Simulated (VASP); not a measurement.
# SbC35 (a cell with a defect) (Graphite 2H) in VASP: notebook, part 2 of 3

VASP 6.6.1. The steps go on from the part before.

### Step 3. Single point, PBE

Contents of INCAR:

```
SYSTEM = SbC35
ALGO     = Fast           ! electronic algorithm
EDIFF    = 1E-6           ! SCF threshold, eV
ENCUT    = 520            ! plane-wave cutoff, eV
GGA      = PE             ! functional
ISIF     = 2              ! what is computed and relaxed
ISMEAR   = -1             ! smearing method
LASPH    = .TRUE.         ! aspherical terms in the spheres
LCHARG   = .FALSE.        ! write CHGCAR
LREAL    = Auto         
LWAVE    = .FALSE.        ! write WAVECAR
NBANDS   = 96             ! bands
NELECT   = 146.0        
NELM     = 100            ! most SCF steps
PREC     = Accurate       ! precision mode
SIGMA    = 0.01           ! smearing width, eV
```

Contents of KPOINTS:

```
k-points
0
G
  3 3 3
  0 0 0
```

Contents of POSCAR:

```
SbC35
1.0
    7.4100000000      0.0000000000      0.0000000000
   -3.7050000000      6.4172482419      0.0000000000
    0.0000000000      0.0000000000      6.7900000000
Sb C
1 35
Direct
    0.0000000000      0.0000000000      0.0000000000
    0.0000000000      0.3333333333      0.0000000000
    0.0000000000      0.6666666667      0.0000000000
    0.3333333333      0.0000000000      0.0000000000
    0.3333333333      0.3333333333      0.0000000000
    0.3333333333      0.6666666667      0.0000000000
    0.6666666667      0.0000000000      0.0000000000
    0.6666666667      0.3333333333      0.0000000000
    0.6666666667      0.6666666667      0.0000000000
    0.0000000000      0.0000000000      0.5000000000
    0.0000000000      0.3333333333      0.5000000000
    0.0000000000      0.6666666667      0.5000000000
    0.3333333333      0.0000000000      0.5000000000
    0.3333333333      0.3333333333      0.5000000000
    0.3333333333      0.6666666667      0.5000000000
    0.6666666667      0.0000000000      0.5000000000
    0.6666666667      0.3333333333      0.5000000000
    0.6666666667      0.6666666667      0.5000000000
    0.1111111111      0.2222222222      0.0050000000
    0.1111111111      0.5555555556      0.0050000000
    0.1111111111      0.8888888889      0.0050000000
    0.4444444444      0.2222222222      0.0050000000
    0.4444444444      0.5555555556      0.0050000000
    0.4444444444      0.8888888889      0.0050000000
    0.7777777778      0.2222222222      0.0050000000
    0.7777777778      0.5555555556      0.0050000000
    0.7777777778      0.8888888889      0.0050000000
    0.2222222222      0.1111111111      0.5050000000
    0.2222222222      0.4444444444      0.5050000000
    0.2222222222      0.7777777778      0.5050000000
    0.5555555556      0.1111111111      0.5050000000
    0.5555555556      0.4444444444      0.5050000000
    0.5555555556      0.7777777778      0.5050000000
    0.8888888889      0.1111111111      0.5050000000
    0.8888888889      0.4444444444      0.5050000000
    0.8888888889      0.7777777778      0.5050000000
```

Potentials or basis: VASP PAW PBE potentials, release 64 (Sb, C).

Command:

```console
$ cat potpaw_PBE.64/Sb/POTCAR potpaw_PBE.64/C/POTCAR > POTCAR
$ mpirun -np 1 vasp_std > vasp.out
```

OUTCAR:

```text
SYSTEM = SbC35
   EDIFF = 1E-6
   ENCUT = 520
   GGA = PE
   ISIF = 2
   ISMEAR = -1
   LASPH = .TRUE.
   LREAL = Auto
   NELECT = 146.0
   NELM = 100
   PREC = Accurate

 ion  position               nearest neighbor table
   1  0.000  0.000  0.000-  19 1.43  21 1.43  27 1.43   9 2.47   2 2.47   3 2.47   5 2.47   4 2.47
                             7 2.47  26 2.85  22 2.85  25 2.85
   2  0.000  0.333  0.000-  19 1.43  25 1.43  20 1.43   1 2.47
   3  0.000  0.667  0.000-  21 1.43  20 1.43  26 1.43   1 2.47
   4  0.333  0.000  0.000-  22 1.43  21 1.43  24 1.43   1 2.47
   5  0.333  0.333  0.000-  19 1.43  22 1.43  23 1.43   1 2.47
   6  0.333  0.667  0.000-  24 1.43  20 1.43  23 1.43
   7  0.667  0.000  0.000-  25 1.43  27 1.43  24 1.43   1 2.47
   8  0.667  0.333  0.000-  25 1.43  26 1.43  22 1.43
   9  0.667  0.667  0.000-  27 1.43  26 1.43  23 1.43   1 2.47
  10  0.000  0.000  0.500-  36 1.43  34 1.43  28 1.43
  11  0.000  0.333  0.500-  34 1.43  29 1.43  35 1.43
  12  0.000  0.667  0.500-  36 1.43  30 1.43  35 1.43
  13  0.333  0.000  0.500-  30 1.43  28 1.43  31 1.43
  14  0.333  0.333  0.500-  28 1.43  29 1.43  32 1.43
  15  0.333  0.667  0.500-  30 1.43  29 1.43  33 1.43
  16  0.667  0.000  0.500-  33 1.43  34 1.43  31 1.43
  17  0.667  0.333  0.500-  31 1.43  35 1.43  32 1.43
  18  0.667  0.667  0.500-  33 1.43  36 1.43  32 1.43
[... 6 lines left out ...]
  25  0.778  0.222  0.005-   7 1.43   8 1.43   2 1.43   1 2.85
  26  0.778  0.556  0.005-   9 1.43   3 1.43   8 1.43   1 2.85
  27  0.778  0.889  0.005-   9 1.43   7 1.43   1 1.43
  28  0.222  0.111  0.505-  14 1.43  13 1.43  10 1.43
  29  0.222  0.444  0.505-  14 1.43  11 1.43  15 1.43
  30  0.222  0.778  0.505-  13 1.43  15 1.43  12 1.43
  31  0.556  0.111  0.505-  17 1.43  16 1.43  13 1.43
  32  0.556  0.444  0.505-  17 1.43  18 1.43  14 1.43
  33  0.556  0.778  0.505-  16 1.43  18 1.43  15 1.43
  34  0.889  0.111  0.505-  11 1.43  16 1.43  10 1.43
  35  0.889  0.444  0.505-  17 1.43  11 1.43  12 1.43
  36  0.889  0.778  0.505-  10 1.43  12 1.43  18 1.43

 -----------------------------------------------------------------------------
[... 228 lines left out ...]
   IVDW    =     0    specifies the selected vdW correction
   LEPSILON=     F    determine dielectric tensor
   LRPA    =     F    only Hartree local field effects (RPA)
 non-spin polarized calculation
 RMM-DIIS sequential band-by-band and
  energy-cutoff  :      520.00
  volume of cell :      322.88
 maximum number of plane-waves:      8719
 NGX is ok and might be reduce to    56
   NGX = 27   NGY = 27   NGZ = 25

 number of electron     145.9999998 magnetization

 Free energy of the ion-electron system (eV)
  ---------------------------------------------------
  ext. energy  EPLUGINS =         0.00000000
  ---------------------------------------------------
  free energy    TOTEN  =      -282.96549751 eV

  energy without entropy =     -282.95977477  energy(sigma->0) =     -282.96263614

 E-fermi :   6.6065     XC(G=0): -10.4339

 val. band max:        6.5960557254   @ k =   0.3333   0.3333   0.0000
 cond. band min:       6.6102469564   @ k =   0.3333   0.3333   0.0000
 fundamental gap:      0.0141912311
 Fermi energy:         6.6065286969

 k-point     1 :       0.0000    0.0000    0.0000
  band No.  band energies     occupation
      1     -14.6920      2.00000
      2     -14.1242      2.00000
      3     -12.1765      2.00000
      4     -12.0970      2.00000
      5     -12.0970      2.00000
      6     -11.6351      2.00000
[... 605 lines left out ...]
     84       9.5761      0.00000
     85      10.7736      0.00000
 [bands above 85 left out]

------------------------ aborting loop because EDIFF is reached ----------------------------------------

  FORCE on cell =-STRESS in cart. coord.  units (eV):
  Direction    XX          YY          ZZ          XY          YZ          ZX
  --------------------------------------------------------------------------------------
  -------------------------------------------------------------------------------------
  Total      130.8185142    130.8185142     14.7419248      0.0000000      0.0000000      0.0000000
  in kB      649.1468778    649.1468778     73.1522943      0.0000000      0.0000000      0.0000000
  external PRESSURE =     457.1486833 kB  Pullay stress =       0.0000000 kB

 VOLUME and BASIS-vectors are now :
 -----------------------------------------------------------------------------
  energy-cutoff  :      520.00
  volume of cell :      322.88
      direct lattice vectors                 reciprocal lattice vectors
     7.410000000  0.000000000  0.000000000     0.134952767  0.077915016  0.000000000
    -3.705000000  6.417248242  0.000000000     0.000000000  0.155830032  0.000000000
     0.000000000  0.000000000  6.790000000     0.000000000  0.000000000  0.147275405

 POSITION                                       TOTAL-FORCE (eV/Angst)
 -----------------------------------------------------------------------------------
      0.00000      0.00000      0.00000         0.000000     -0.000000     -2.978104
     -1.23500      2.13908      0.00000        -0.302484      1.564508      0.548066
     -2.47000      4.27817      0.00000         1.203662     -1.044213      0.548066
      2.47000      0.00000      0.00000         1.506145     -0.520295      0.548066
      1.23500      2.13908      0.00000         0.302484      1.564508      0.548066
     -0.00000      4.27817      0.00000         0.000000     -0.000000      0.519431
[... 28 lines left out ...]
      4.94000      2.85211      3.42895         0.000913      0.000527     -0.542921
      3.70500      4.99119      3.42895         0.000000     -0.138281     -0.532537
 -----------------------------------------------------------------------------------
    total drift:                               -0.000001      0.000000      0.035450

  FREE ENERGIE OF THE ION-ELECTRON SYSTEM (eV)
  ---------------------------------------------------
  free  energy   TOTEN  =      -282.9654975068 eV

  energy  without entropy=     -282.9597747683  energy(sigma->0) =     -282.96263614
```

OSZICAR:

```text
N       E                     dE             d eps       ncg     rms          rms(c)
DAV:   1     0.724613138655E+03    0.72461E+03   -0.73662E+04  1344   0.141E+03
DAV:   2    -0.246773921143E+03   -0.97139E+03   -0.92903E+03  1672   0.302E+02
DAV:   3    -0.311218206706E+03   -0.64444E+02   -0.63682E+02  1600   0.792E+01
DAV:   4    -0.312657118159E+03   -0.14389E+01   -0.14330E+01  1744   0.126E+01
DAV:   5    -0.312701887166E+03   -0.44769E-01   -0.44735E-01  1672   0.207E+00    0.316E+01
RMM:   6    -0.288484444676E+03    0.24217E+02   -0.28101E+01  1376   0.137E+01    0.178E+01
RMM:   7    -0.282810475252E+03    0.56740E+01   -0.26616E+01  1441   0.142E+01    0.638E+00
RMM:   8    -0.282936467858E+03   -0.12599E+00   -0.20056E+00  1548   0.488E+00    0.271E+00
RMM:   9    -0.282964079796E+03   -0.27612E-01   -0.35587E-01  1607   0.192E+00    0.830E-01
RMM:  10    -0.282963558281E+03    0.52151E-03   -0.74185E-02  1599   0.892E-01    0.162E-01
RMM:  11    -0.282965057498E+03   -0.14992E-02   -0.20045E-02  1649   0.437E-01    0.812E-02
RMM:  12    -0.282965370130E+03   -0.31263E-03   -0.33753E-03  1744   0.174E-01    0.487E-02
RMM:  13    -0.282965469387E+03   -0.99258E-04   -0.63651E-04  1663   0.727E-02    0.286E-02
RMM:  14    -0.282965492275E+03   -0.22888E-04   -0.11741E-04  1659   0.337E-02    0.413E-03
RMM:  15    -0.282965496866E+03   -0.45912E-05   -0.32508E-05  1641   0.158E-02    0.266E-03
RMM:  16    -0.282965497507E+03   -0.64042E-06   -0.36321E-06  1142   0.564E-03
   1 F= -.28296550E+03 E0= -.28296264E+03  d E =-.572274E-02
```

stdout:

```text
POSCAR found type information on POSCAR SbC
 POSCAR found :  2 types and      36 ions
 scaLAPACK will be used
 LDA part: xc-table for (Slater+PW92), standard interpolation
 -----------------------------------------------------------------------------
|                                                                             |
|           W    W    AA    RRRRR   N    N  II  N    N   GGGG   !!!           |
|           W    W   A  A   R    R  NN   N  II  NN   N  G    G  !!!           |
|           W    W  A    A  R    R  N N  N  II  N N  N  G       !!!           |
|           W WW W  AAAAAA  RRRRR   N  N N  II  N  N N  G  GGG   !            |
|           WW  WW  A    A  R   R   N   NN  II  N   NN  G    G                |
|           W    W  A    A  R    R  N    N  II  N    N   GGGG   !!!           |
|                                                                             |
|     The distance between some ions is very small. Please check the          |
|     nearest-neighbor list in the OUTCAR file.                               |
|     I HOPE YOU KNOW WHAT YOU ARE DOING!                                     |
|                                                                             |
 -----------------------------------------------------------------------------

 POSCAR, INCAR and KPOINTS ok, starting setup
 FFT: planning ... GRIDC
 FFT: planning ... GRID_SOFT
 FFT: planning ... GRID
 WAVECAR not read
 entering main loop
 the old and the new charge density differ
 old charge density:   145.00000 new  146.00000
    0.316E+01
```

Wall time 5.3 min (1 thread of Intel Xeon Platinum 8488C (Sapphire Rapids), shared host); peak memory 0.44 GiB.

What came out:

| Quantity | Value |
| --- | --- |
| Free energy | -282.9655 eV |
| Largest force | 51.293 eV/Å |
| Band gap on the k mesh | none (metal or under the smearing width) |

Forces on the atoms (eV/Å):
```
Sb    0.000   0.000  -2.978
C    -0.302   1.565   0.548
C     1.204  -1.044   0.548
C     1.506  -0.520   0.548
C     0.302   1.565   0.548
C     0.000   0.000   0.519
C    -1.506  -0.520   0.548
C     0.000   0.000   0.517
C    -1.204  -1.044   0.548
C     0.000   0.000   0.533
C     0.017   0.120   0.543
C     0.112  -0.045   0.543
C     0.095  -0.074   0.543
C    -0.017   0.120   0.543
C     0.000   0.000   0.550
C    -0.095  -0.074   0.543
C     0.000   0.000   0.545
C    -0.112  -0.045   0.543
C     0.000  51.289   0.618
C    -0.381  -0.220  -0.544
C    44.417 -25.644   0.618
C     0.030   0.017  -0.526
C     0.381  -0.220  -0.544
C     0.000   0.440  -0.544
C    -0.030   0.017  -0.526
C     0.000  -0.034  -0.526
C   -44.417 -25.644   0.618
C     0.120   0.069  -0.533
C     0.000   0.027  -0.549
C     0.024  -0.014  -0.549
C     0.000  -0.001  -0.543
C    -0.001   0.001  -0.543
C    -0.024  -0.014  -0.549
C    -0.120   0.069  -0.533
C     0.001   0.001  -0.543
C     0.000  -0.138  -0.533
```

Levels at points of the mesh, in eV from the Fermi level:
```csv
k point,band 70,band 71,band 72,band 73,band 74,band 75,band 76,band 77
"(0.00, 0.00, 0.00)",-1.88,-1.75,-1.75,-1.39,-1.39,-0.66,-0.34,2.30
```

Caveat: the cell carries a net charge on a neutralising background, which shifts energy and pressure; the cell is charged against a uniform background, so pressure and absolute levels hang on convention; the pressure on the cell as given is tens of GPa.

(Part 2 of 3 ends here.)
